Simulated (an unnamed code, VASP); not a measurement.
# B27P27H (start site: H_i (antibonding, by P)) in two plane-wave programs, part 2 of 2

One calculation is typed for both programs; each brings its own data sets. How far apart do they land? Of the first pair: The structure shown is the start of the unnamed-code relaxation below; VASP solves that cell, so the two are compared at the walk's first step.

VASP 6.6.1 and the unnamed code.

So far: Set-up; the unnamed code: relaxation, r2SCAN.

## Step 3: VASP: single point, r2SCAN, start cell, pair 1

Level of this step: r2SCAN; plane waves and PAW (B, P, H) (VASP).

The same cell, functional and mesh now go to VASP, with its own data sets.

Lines of VASP's logs that name or quote its potential files are left out.

Contents of INCAR:

```
SYSTEM = B27P27H
PREC = Accurate
ENCUT = 460
EDIFF = 1E-06
NELM = 120
ISMEAR = 0
SIGMA = 0.01
LREAL = Auto
ALGO = Normal
METAGGA = R2SCAN
LASPH = .TRUE.
NELECT = 216
NBANDS = 152
LORBIT = 11
LWAVE = .FALSE.
LCHARG = .FALSE.
ISIF = 2
ISYM = 0
GGA_COMPAT = .FALSE.
EFERMI = MIDGAP
LMIXTAU = .TRUE.
KPAR = 4
```

Contents of POSCAR:

```
B27P27H
1.0
    0.0000000000      6.8048027042      6.8048027042
    6.8048027042      0.0000000000      6.8048027042
    6.8048027042      6.8048027042      0.0000000000
B P H
27 27 1
Direct
    0.0046032194      0.9993764698      0.9945106417
    0.0032933357      0.9944708904      0.3366955075
    0.0028108089      0.9968031402      0.6710901401
    0.9964162076      0.3317608310      0.9990158421
    0.0054499743      0.3327928962      0.3284349447
    0.0050393085      0.3329978250      0.6672660028
    0.0053490162      0.6669890660      0.9950205757
    0.0030745197      0.6604471423      0.3355801188
    0.9978296946      0.6624914338      0.6674194238
    0.3364900644      0.0035535931      0.9945374610
    0.3360785903      0.9965999749      0.3294966214
    0.3356358883      0.0026271151      0.6680512570
    0.3391977843      0.3330778420      0.9985743892
    0.3349839223      0.3332010638      0.3375788542
    0.3395460677      0.3300579161      0.6647804788
    0.3283610263      0.6651256762      0.0049416569
    0.3373307941      0.6691069084      0.3277340427
    0.3364183503      0.6708741897      0.6627209775
    0.6697744517      0.9942518539      0.0032954666
    0.6672623289      0.9971370955      0.3298372631
    0.6660212936      0.0051618690      0.6673005372
    0.6679047428      0.3302989223      0.9963355293
    0.6685201905      0.3384059906      0.3305168567
    0.6691594449      0.3281344217      0.6650970200
    0.6631802120      0.6726721845      0.9998792764
    0.6615858969      0.6677747611      0.3322329240
    0.6671817975      0.6718172001      0.6614730354
    0.2524682308      0.2531714107      0.2504919796
    0.2504994008      0.2456031530      0.5889434528
    0.2541994346      0.2522090756      0.9158012761
    0.2538053012      0.5866850478      0.2475754365
    0.2493702718      0.5874914636      0.5776911794
    0.2531495144      0.5868943853      0.9112050370
    0.2445081911      0.9157192752      0.2542685035
    0.2512585705      0.9122912551      0.5886602704
    0.2537086783      0.9202380689      0.9137270793
    0.5820486900      0.2533011720      0.2445527920
    0.5852799373      0.2496029016      0.5875002809
    0.5896711741      0.2476727208      0.9150879564
    0.5797578815      0.5888685057      0.2469407377
    0.5845431048      0.5778682602      0.5828528280
    0.5809127276      0.5889101674      0.9175429136
    0.5776056516      0.9211190644      0.2511598902
    0.5869277441      0.9166636817      0.5856981713
    0.5782480655      0.9150772286      0.9187142187
    0.9181599778      0.2552953518      0.2471872548
    0.9216267940      0.2517550581      0.5813466859
    0.9167520017      0.2546422836      0.9110427987
    0.9119612676      0.5808712863      0.2533580436
    0.9163040092      0.5795999049      0.5814108317
    0.9225318166      0.5836740862      0.9138930650
    0.9129182388      0.9224945635      0.2475794778
    0.9190694090      0.9179815009      0.5770261344
    0.9219700809      0.9179460113      0.9145068227
    0.1872487059      0.5241126973      0.5180018662
```

Contents of KPOINTS:

```
Points of the shifted mesh
8
Reciprocal
 0.2500000000  0.2500000000  0.2500000000 1
 0.2500000000  0.2500000000  0.7500000000 1
 0.2500000000  0.7500000000  0.2500000000 1
 0.2500000000  0.7500000000  0.7500000000 1
 0.7500000000  0.2500000000  0.2500000000 1
 0.7500000000  0.2500000000  0.7500000000 1
 0.7500000000  0.7500000000  0.2500000000 1
 0.7500000000  0.7500000000  0.7500000000 1
```

PAW data sets: B, P and H (PBE family, release 64).

Command:

```
$ mpirun -np 8 vasp_std
```

Numbers of over 12 decimals in the logs are rounded to 6 here.

What it wrote:

```text
[banner, memory and clock lines left out]
running    8 mpi-ranks, on    1 nodes
[...]
|                                                                             |
|           W    W    AA    RRRRR   N    N  II  N    N   GGGG   !!!           |
|           W    W   A  A   R    R  NN   N  II  NN   N  G    G  !!!           |
|           W    W  A    A  R    R  N N  N  II  N N  N  G       !!!           |
|           W WW W  AAAAAA  RRRRR   N  N N  II  N  N N  G  GGG   !            |
|           WW  WW  A    A  R   R   N   NN  II  N   NN  G    G                |
|           W    W  A    A  R    R  N    N  II  N    N   GGGG   !!!           |
|                                                                             |
|     For optimal performance we recommend to set                             |
|       NCORE = 2 up to number-of-cores-per-socket                            |
|     NCORE specifies how many cores store one orbital (NPAR=cpu/NCORE).      |
|     This setting can greatly improve the performance of VASP for DFT.       |
[...]
DAV:   5    -0.523525374416E+03   -0.30931E-01   -0.30851E-01  3000   0.111E+00BRMIX: very serious problems
 the old and the new charge density differ
 old charge density:   217.00000 new  216.00000
BRMIX: very serious problems
 the old and the new charge density differ
 old charge density:   217.00000 new  216.00000
BRMIX: very serious problems
 the old and the new charge density differ
 old charge density:   217.00000 new  216.00000
BRMIX: very serious problems
 the old and the new charge density differ
 old charge density:   217.00000 new  216.00000
    0.416E+01
DAV:   6    -0.494654604377E+03    0.28871E+02   -0.26816E+01  2744   0.108E+01    0.251E+01
DAV:   7    -0.466911510413E+03    0.27743E+02   -0.66969E+00  2952   0.591E+00    0.588E+00
DAV:   8    -0.473603705174E+03   -0.66922E+01   -0.91778E+00  2664   0.693E+00    0.229E+00
DAV:   9    -0.473725271077E+03   -0.12157E+00   -0.52356E-01  2936   0.201E+00    0.135E+00
[...]
DAV:  18    -0.473809333458E+03    0.41936E-04   -0.74854E-05  2776   0.314E-02    0.428E-02
DAV:  19    -0.473809348862E+03   -0.15404E-04   -0.42006E-05  2720   0.191E-02    0.300E-02
DAV:  20    -0.473809349168E+03   -0.30628E-06   -0.26794E-06  2240   0.392E-03
   1 F= -.47380935E+03 E0= -.47380935E+03  d E =-.204573E-05
```

Parts of OUTCAR (step 3):

```text
  Total       -7.0963716     -9.1754636     -7.8434973      0.3490518      2.1627107     -1.9629759
  in kB      -18.0414037    -23.3271665    -19.9408526      0.8874090      5.4983502     -4.9905560
  external PRESSURE =     -20.4364743 kB  Pullay stress =       0.0000000 kB

 POSITION                                       TOTAL-FORCE (eV/Angst)
 -----------------------------------------------------------------------------------
     13.56801      6.79877      6.83188         0.844345      0.230581      0.300168
      9.05832      2.31356      6.78959         0.346893     -1.717106      0.320304
     11.34968      4.58576      6.80218        -0.570410     -0.908937      0.312156
      9.05567     13.57852      9.03798         0.135393      0.684974      1.084980
      4.49952      2.27202      2.30168         0.520614      0.191983     -0.230863
      6.80660      4.57491      2.30028        -0.206862     -0.674648     -0.453355
     11.30965      6.80732      4.57513         0.456668      0.292663     -0.359608
      6.77777      2.30448      4.51513         0.242240     -0.899032      0.482392
      9.04978     11.33169     11.29816         0.613459     -0.657714      0.383070
      6.79181      9.05738      2.31393         0.735395      0.183156     -0.960003
      9.02383      4.52911      9.06861         1.471645     -0.104899     -0.353353
      4.56383      6.82989      2.30181        -1.041267      0.354089     -0.578641
      9.06163      9.10328      4.57470         0.204523     -0.086701      0.099118
      4.56452      4.57666      4.54687        -0.203603     -0.376020      0.056885
[...]
-----------------------------------------------------------------------------------
    total drift:                               -0.009219     -0.000379      0.012331

  FREE ENERGIE OF THE ION-ELECTRON SYSTEM (eV)
  ---------------------------------------------------
  free  energy   TOTEN  =      -473.8093491680 eV

  energy  without entropy=     -473.8093471222  energy(sigma->0) =     -473.80934815

[... 2 further parts left out ...]
```

The run ends at a pressure of -2.04 GPa, with forces up to 1.9 eV/Å.

## Step 4: Comparison

Known differences besides the potentials themselves: VASP keeps PBE cores, the unnamed code makes them for the functional; fixed occupations in the unnamed code, narrow Gaussian smearing in VASP; the cutoff is 500 eV in the unnamed code and 460 eV in VASP (PREC = Accurate, projectors in real space). Total energies have different zeros and are not compared.

Forces on 10 of the 55 atoms, those with the largest forces and the largest differences (eV/Å; atoms numbered as in POSCAR):

```csv
atom,"unnamed code x, y, z","VASP x, y, z"
B2,"0.344, -1.722, 0.325","0.347, -1.717, 0.320"
B16,"-0.477, -0.302, 1.564","-0.474, -0.303, 1.570"
B18,"0.057, 0.933, -0.230","0.077, 0.936, -0.216"
P32,"0.093, 1.104, -0.007","0.061, 1.089, -0.033"
P34,"-0.752, -0.125, 1.468","-0.746, -0.121, 1.458"
P35,"0.054, -0.906, 1.280","0.048, -0.900, 1.280"
P38,"-1.033, -1.216, 0.327","-1.038, -1.208, 0.331"
P45,"0.250, 0.597, 1.738","0.246, 0.597, 1.737"
P53,"1.184, 1.104, -0.713","1.171, 1.097, -0.707"
H55,"-0.281, -0.449, -0.448","-0.244, -0.429, -0.413"
```

The forces differ by 7.4 meV/Å r.m.s., which is 1.1 % of the r.m.s. force of 0.648 eV/Å (both taken over all components). VASP's last cycles still show a density residual of 3e-03, so its state may not be settled. The cell carries a charge of +1 e against a uniform background, so its pressure also hangs on how the neutralising background is counted, and in a defect's cell a gap may be the spacing between its levels.

## Step 5: unnamed code: relaxation, r2SCAN

This run makes the geometry at which the two programs are then compared.

The structure compared here is the end of the unnamed-code relaxation.

This is the run of step 2 again, met here at its other cell.

## Step 6: VASP: single point, r2SCAN, relaxed atoms in a fixed cell, pair 2

The same cell, functional and mesh now go to VASP, with its own data sets.

INCAR is that of step 3.

Contents of POSCAR:

```
B27P27H
1.0
    0.0000000000      6.8048027000      6.8048027000
    6.8048027000      0.0000000000      6.8048027000
    6.8048027000      6.8048027000      0.0000000000
B P H
27 27 1
Direct
    0.0022454078      0.9991428079      0.9979239471
    0.0039485515      0.9976372058      0.3301777198
    0.0021041763      0.9990866735      0.6652958751
    0.0040300057      0.3311361883      0.9965590684
    0.0034082382      0.3320791562      0.3308375088
    0.0014053495      0.3332269805      0.6654508963
    0.0023635288      0.6665430846      0.9976494127
    0.0015561475      0.6666641600      0.3319378789
    0.9675568593      0.6774970223      0.6759977644
    0.3362322603      0.9986979414      0.9976520609
    0.3365010870      0.9992264824      0.3308099370
    0.3341257867      0.0004254338      0.6651736389
    0.3364938697      0.3320758179      0.9979621919
    0.3365206042      0.3321877974      0.3309284363
    0.3425684739      0.3262587592      0.6645445481
    0.3343245573      0.6664538491      0.9990298394
    0.3436367353      0.6654526710      0.3245309578
    0.3343255988      0.6685089963      0.6670959523
    0.6692175235      0.9990450507      0.9977132895
    0.6689659218      0.9991448671      0.3310135970
    0.6679430481      0.9985610602      0.6649560371
    0.6689860283      0.3323165538      0.9978220094
    0.6719305210      0.3308801804      0.3295358755
    0.6701323411      0.3313367796      0.6647816868
    0.6686255176      0.6662487522      0.9965941398
    0.6703589503      0.6661194748      0.3298178150
    0.6608796474      0.6678992183      0.6664778670
    0.2530419798      0.2489714785      0.2477098431
    0.2521225046      0.2505774118      0.5801936272
    0.2538696245      0.2486337853      0.9145627968
    0.2524410874      0.5814089127      0.2491643882
    0.2898520308      0.5700247210      0.5688677683
    0.2517012190      0.5815574611      0.9164914323
    0.2539493084      0.9155200641      0.2476337869
    0.2515165652      0.9178778884      0.5802603338
    0.2516657487      0.9161846026      0.9149241419
    0.5863128786      0.2487340187      0.2474234178
    0.5909882698      0.2459637091      0.5796184040
    0.5861489612      0.2487040566      0.9145577034
    0.5917368504      0.5808986471      0.2440192101
    0.5859629382      0.5813182579      0.5797973442
    0.5837134939      0.5819791473      0.9157394184
    0.5861748700      0.9158719128      0.2473644514
    0.5835112179      0.9172289814      0.5806719437
    0.5858270438      0.9158722726      0.9145076440
    0.9216300645      0.2478628052      0.2467569009
    0.9198787311      0.2490700566      0.5807349099
    0.9187068256      0.2488105068      0.9147503878
    0.9200862734      0.5819812262      0.2476754870
    0.9077769763      0.5830796352      0.5818414403
    0.9173716622      0.5805573586      0.9187188231
    0.9187085002      0.9159768931      0.2476059146
    0.9164870827      0.9204681835      0.5796349150
    0.9187677815      0.9160100347      0.9147317238
    0.1146666300      0.6007705937      0.5889558741
```

KPOINTS is that of step 3.

Command:

```
$ mpirun -np 8 vasp_std
```

What it wrote:

```text
[banner, memory and clock lines left out]
running    8 mpi-ranks, on    1 nodes
[...]
[... a notice as in an earlier step ...]

 [... a notice as in an earlier step ...]

 LDA part: xc-table for (None), standard interpolation
 POSCAR, INCAR and KPOINTS ok, starting setup
[...]
entering main loop
       N       E                     dE             d eps       ncg     rms          rms(c)
DAV:   1     0.489357025699E+03    0.48936E+03   -0.91250E+04  2432   0.119E+03
DAV:   2    -0.464928255585E+03   -0.95429E+03   -0.89976E+03  2944   0.216E+02
DAV:   3    -0.525403995686E+03   -0.60476E+02   -0.59578E+02  3016   0.509E+01
DAV:   4    -0.526685602258E+03   -0.12816E+01   -0.12720E+01  3040   0.781E+00
DAV:   5    -0.526717699075E+03   -0.32097E-01   -0.32015E-01  3040   0.113E+00BRMIX: very serious problems
 the old and the new charge density differ
 old charge density:   217.00000 new  216.00000
BRMIX: very serious problems
 the old and the new charge density differ
 old charge density:   217.00000 new  216.00000
BRMIX: very serious problems
 the old and the new charge density differ
 old charge density:   217.00000 new  216.00000
BRMIX: very serious problems
 the old and the new charge density differ
 old charge density:   217.00000 new  216.00000
    0.417E+01
DAV:   6    -0.497384777675E+03    0.29333E+02   -0.26873E+01  2736   0.109E+01    0.252E+01
DAV:   7    -0.469080248484E+03    0.28305E+02   -0.59174E+00  3072   0.582E+00    0.518E+00
DAV:   8    -0.473159538440E+03   -0.40793E+01   -0.10028E+01  2592   0.757E+00    0.237E+00
DAV:   9    -0.476404683412E+03   -0.32451E+01   -0.14537E+00  2640   0.352E+00    0.151E+00
[...]
DAV:  20    -0.476482988521E+03    0.28022E-05   -0.32981E-07  1560   0.177E-03    0.481E-03
DAV:  21    -0.476482987032E+03    0.14891E-05   -0.36321E-07  1480   0.178E-03    0.797E-03
DAV:  22    -0.476482987745E+03   -0.71363E-06   -0.31748E-07  1472   0.196E-03
   1 F= -.47648299E+03 E0= -.47648299E+03  d E =0.000000E+00
```

Parts of OUTCAR (step 6):

```text
  Total       -7.5301997     -7.7275712     -7.6726282     -3.6924300      1.1891605     -3.6526327
  in kB      -19.1443432    -19.6461290    -19.5064450     -9.3874198      3.0232527     -9.2862416
  external PRESSURE =     -19.4323057 kB  Pullay stress =       0.0000000 kB

 POSITION                                       TOTAL-FORCE (eV/Angst)
 -----------------------------------------------------------------------------------
     13.58965      6.80596      6.81425        -0.000810      0.000503     -0.000418
      9.03552      2.27366      6.81559        -0.002006     -0.001246      0.002958
     11.32579      4.54153      6.81291         0.000005      0.000725      0.006297
      9.03470      6.80881      2.28074         0.000471      0.001439     -0.000197
      4.51102      2.27448      2.28293        -0.000849      0.000403      0.002965
      6.79581      4.53783      2.27711        -0.001862     -0.001195     -0.002554
     11.32450      6.80489      4.55178         0.001514      0.005417     -0.002748
      6.79529      2.26936      4.54711        -0.004611     -0.003039      0.000732
      9.21026     11.18406     11.19427         0.035536     -0.030440     -0.033004
     13.58477      9.07682      9.08394        -0.001091     -0.001965     -0.000481
      9.05064      4.54092      9.08936         0.001028     -0.001015      0.000378
      4.52927      6.80004      2.27656         0.002333      0.002205     -0.000941
      9.05065      9.08071      4.54948         0.001520      0.000262     -0.002071
      4.51238      4.54186      4.55043         0.001233     -0.001988     -0.001704
[...]
-----------------------------------------------------------------------------------
    total drift:                               -0.000157      0.007646      0.006112

  FREE ENERGIE OF THE ION-ELECTRON SYSTEM (eV)
  ---------------------------------------------------
  free  energy   TOTEN  =      -476.4829877452 eV

  energy  without entropy=     -476.4829877452  energy(sigma->0) =     -476.48298775

[... 1 part as in an earlier step ...]

[... 1 further part left out ...]
```

The run ends at a pressure of -1.94 GPa, with forces up to 0.057 eV/Å.

## Step 7: Differences

Compared:

```csv
quantity,unnamed code,VASP,difference
gap on the k mesh (eV),1.263,1.281,-0.018
```

The largest component of a force difference here is 47 meV/Å. A gap on the mesh is an upper bound, since the band edges may lie between its points. The cell carries a charge of +1 e against a uniform background, so its pressure also hangs on how the neutralising background is counted, and in a defect's cell a gap may be the spacing between its levels.

## Step 8: Summary of results

```json
{
  "r.m.s. force difference (single point, r2SCAN, start cell, pair 1)": "1.1 % of the r.m.s. force",
  "difference in gap on the k mesh (single point, r2SCAN, relaxed atoms in a fixed cell, pair 2)": "-0.018 eV",
  "r.m.s. force difference (single point, r2SCAN, relaxed atoms in a fixed cell, pair 2)": "8.9 meV/Å"
}
```

The r.m.s. force difference is 8.9 meV/Å (single point, r2SCAN, relaxed atoms in a fixed cell, pair 2), within the 12 meV/Å picked in this series as the mark of a large difference. Such differences can come from data sets, numerical settings and the points named under the comparisons, not from the functional's error against experiment.

[Lines on the potential files, build, host, timing and source positions are cut from VASP's logs without a mark.]

[Logs are printed without paths, hosts, clocks, repeated set-up lines and the standing remarks that a program may print on its own settings, such as how far it seeks lower states.]

[Hosts, paths, dates, database ids (printed as entryN), source tags and the programs' standing remarks are cut or masked in the printed files.]

[VASP runs that did not converge can be left out without a line of their own.]
